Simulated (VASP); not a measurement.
# Pb8SO15 (a cell with a defect) (PbO2) in VASP: further runs, part 2 of 2

VASP 6.6.1.

**3. Electric field gradients, PBE**

Contents of INCAR:

```
ALGO     = Fast           # electronic algorithm
EDIFF    = 1E-8           # SCF threshold, eV
ENCUT    = 520            # plane-wave cutoff, eV
GGA      = PE             # functional
ISIF     = 2              # what is computed and relaxed
ISMEAR   = -1             # smearing method
ISYM     = 0            
LASPH    = T              # aspherical terms in the spheres
LCHARG   = F              # write CHGCAR
LEFG     = T            
LREAL    = Auto         
LWAVE    = F              # write WAVECAR
NBANDS   = 122            # bands
NELM     = 100            # most SCF steps
PREC     = Accurate       # precision mode
SIGMA    = 0.01           # smearing width, eV
```

Contents of KPOINTS:

```
k-points
0
Gamma
  3 3 3
```

Contents of POSCAR:

```
Pb8SO15
1.0
    0.0000000000      5.1400000000      5.1400000000
    5.1400000000      0.0000000000      5.1400000000
    5.1400000000      5.1400000000      0.0000000000
Pb S O
8 1 15
Direct
    0.0000000000      0.0000000000      0.0000000000
    0.0000000000      0.0000000000      0.5000000000
    0.0000000000      0.5000000000      0.0000000000
    0.0000000000      0.5000000000      0.5000000000
    0.5000000000      0.0000000000      0.0000000000
    0.5000000000      0.0000000000      0.5000000000
    0.5000000000      0.5000000000      0.0000000000
    0.5000000000      0.5000000000      0.5000000000
    0.1250000000      0.1250000000      0.1250000000
    0.1250000000      0.1250000000      0.6250000000
    0.1250000000      0.6250000000      0.1250000000
    0.1250000000      0.6250000000      0.6250000000
    0.6250000000      0.1250000000      0.1250000000
    0.6250000000      0.1250000000      0.6250000000
    0.6250000000      0.6250000000      0.1250000000
    0.6250000000      0.6250000000      0.6250000000
    0.3750000000      0.3750000000      0.3750000000
    0.3750000000      0.3750000000      0.8750000000
    0.3750000000      0.8750000000      0.3750000000
    0.3750000000      0.8750000000      0.8750000000
    0.8750000000      0.3750000000      0.3750000000
    0.8750000000      0.3750000000      0.8750000000
    0.8750000000      0.8750000000      0.3750000000
    0.8750000000      0.8750000000      0.8750000000
```

Potentials or basis: VASP PAW PBE potentials, release 64 (Pb_d, S, O).

Started as:

```
$ cat potpaw_PBE.64/Pb_d/POTCAR potpaw_PBE.64/S/POTCAR potpaw_PBE.64/O/POTCAR > POTCAR
$ mpirun -np 1 vasp_std > vasp.out
```

OUTCAR:

```text
EDIFF = 1E-8
   ENCUT = 520
   GGA = PE
   ISIF = 2
   ISMEAR = -1
   ISYM = 0
   LASPH = T
   LREAL = Auto
   NELM = 100
   PREC = Accurate

 ion  position               nearest neighbor table
   1  0.000  0.000  0.000-   9 2.23  10 2.23  11 2.23  13 2.23  20 2.23  22 2.23  23 2.23  24 2.23
                             5 3.63   2 3.63   3 3.63   2 3.63   4 3.63   6 3.63   3 3.63   4 3.63
   2  0.000  0.000  0.500-   9 2.23  10 2.23  12 2.23  14 2.23  19 2.23  21 2.23  23 2.23  24 2.23
                             6 3.63   1 3.63   4 3.63   1 3.63   3 3.63   5 3.63   3 3.63   4 3.63
   3  0.000  0.500  0.000-   9 2.23  11 2.23  12 2.23  15 2.23  18 2.23  21 2.23  22 2.23  24 2.23
                             7 3.63   1 3.63   4 3.63   2 3.63   4 3.63   8 3.63   1 3.63   2 3.63
   4  0.000  0.500  0.500-  10 2.23  11 2.23  12 2.23  16 2.23  17 2.23  21 2.23  22 2.23  23 2.23
                             8 3.63   2 3.63   3 3.63   1 3.63   3 3.63   7 3.63   1 3.63   2 3.63
   5  0.500  0.000  0.000-   9 2.23  13 2.23  14 2.23  15 2.23  18 2.23  19 2.23  20 2.23  24 2.23
[... 1965 lines left out ...]
 ion       V_xx      V_yy      V_zz     asymmetry (V_yy - V_xx)/ V_zz
----------------------------------------------------------------------
   1     136.542   136.542  -273.083       0.000
   2     136.542   136.542  -273.084       0.000
   3     136.542   136.542  -273.084       0.000
   4       3.996     3.996    -7.992       0.000
   5     136.542   136.542  -273.084       0.000
   6       3.996     3.996    -7.992       0.000
[... 16 lines left out ...]
  23      11.844     3.684   -15.528       0.526
  24      -0.002    -0.002     0.003       0.006
----------------------------------------------------------------------

           NMR quadrupolar parameters

 Cq : quadrupolar parameter    Cq=e*Q*V_zz/h
 eta: asymmetry parameters     (V_yy - V_xx)/ V_zz
 Q  : nuclear electric quadrupole moment in mb (millibarn)
----------------------------------------------------------------------
 ion       Cq(MHz)       eta       Q (mb)
----------------------------------------------------------------------
   1      -0.660       0.000       1.000
   2      -0.660       0.000       1.000
   3      -0.660       0.000       1.000
   4      -0.019       0.000       1.000
   5      -0.660       0.000       1.000
   6      -0.019       0.000       1.000
[... 16 lines left out ...]
  23      -0.038       0.526       1.000
  24       0.000       0.006       1.000
----------------------------------------------------------------------
```

OSZICAR:

```text
N       E                     dE             d eps       ncg     rms          rms(c)
DAV:   1     0.369452493587E+04    0.36945E+04   -0.94842E+04  3432   0.225E+03
DAV:   2     0.703455088576E+03   -0.29911E+04   -0.28891E+04  3584   0.695E+02
DAV:   3    -0.481236251490E+02   -0.75158E+03   -0.70358E+03  3718   0.331E+02
[... 14 lines left out ...]
RMM:  18    -0.112405035101E+03   -0.38063E-06   -0.38583E-06  5043   0.498E-03    0.146E-03
RMM:  19    -0.112405035270E+03   -0.16838E-06   -0.58881E-07  4809   0.261E-03    0.609E-04
RMM:  20    -0.112405035320E+03   -0.50826E-07   -0.21550E-07  4229   0.141E-03    0.424E-04
RMM:  21    -0.112405035299E+03    0.21289E-07   -0.46936E-08  3196   0.804E-04    0.152E-04
RMM:  22    -0.112405035298E+03    0.10332E-08   -0.12299E-08  2483   0.485E-04
   1 F= -.11240504E+03 E0= -.11240376E+03  d E =-.255793E-02
```

Wall time 33 min (1 thread of Intel Xeon Platinum 8559C (Emerald Rapids), shared host); peak memory 0.55 GiB.

Results:

- Free energy: -112.4050 eV
- Pressure: 43.3 GPa
- Largest force: 5.760 eV/Å
- Band gap on the k mesh: none (metal or under the smearing width)

Forces on the atoms (eV/Å):
```
Pb  -3.326 -3.326 -3.326
Pb   3.326  3.326 -3.326
Pb   3.326 -3.326  3.326
Pb   0.138 -0.138 -0.138
Pb  -3.326  3.326  3.326
Pb  -0.138  0.138 -0.138
Pb  -0.138 -0.138  0.138
Pb   0.138  0.138  0.138
S    0.000  0.000  0.000
O    0.000  0.000 -0.064
O    0.000 -0.064  0.000
O    0.064  0.000  0.000
O   -0.064  0.000  0.000
O    0.000  0.064  0.000
O    0.000  0.000  0.064
O    0.000  0.000  0.000
O    0.000  0.000  0.000
O    0.000  0.000  0.909
O    0.000  0.909  0.000
O   -0.909  0.000  0.000
O    0.909  0.000  0.000
O    0.000 -0.909  0.000
O    0.000  0.000 -0.909
O    0.000  0.000  0.000
```

Electric field gradients, principal values (V/Å²):
```tsv
atom	Vxx	Vyy	Vzz
1 Pb	136.542	136.542	-273.083
2 Pb	136.542	136.542	-273.084
3 Pb	136.542	136.542	-273.084
4 Pb	3.996	3.996	-7.992
5 Pb	136.542	136.542	-273.084
6 Pb	3.996	3.996	-7.992
7 Pb	3.996	3.996	-7.992
8 Pb	3.996	3.996	-7.992
9 S	-0.001	-0.001	0.002
10 O	-0.819	-4.625	5.443
11 O	-0.819	-4.625	5.443
12 O	-0.822	-4.621	5.443
13 O	-0.819	-4.625	5.443
14 O	-0.822	-4.621	5.443
15 O	-0.822	-4.621	5.443
16 O	-0.002	-0.002	0.003
17 O	-0.002	-0.002	0.003
18 O	3.680	11.847	-15.528
19 O	3.680	11.847	-15.528
20 O	3.684	11.844	-15.528
21 O	3.680	11.847	-15.528
22 O	3.684	11.844	-15.528
23 O	3.684	11.844	-15.528
24 O	-0.002	-0.002	0.003
```

Caveat: the pressure on the cell as given is tens of GPa.
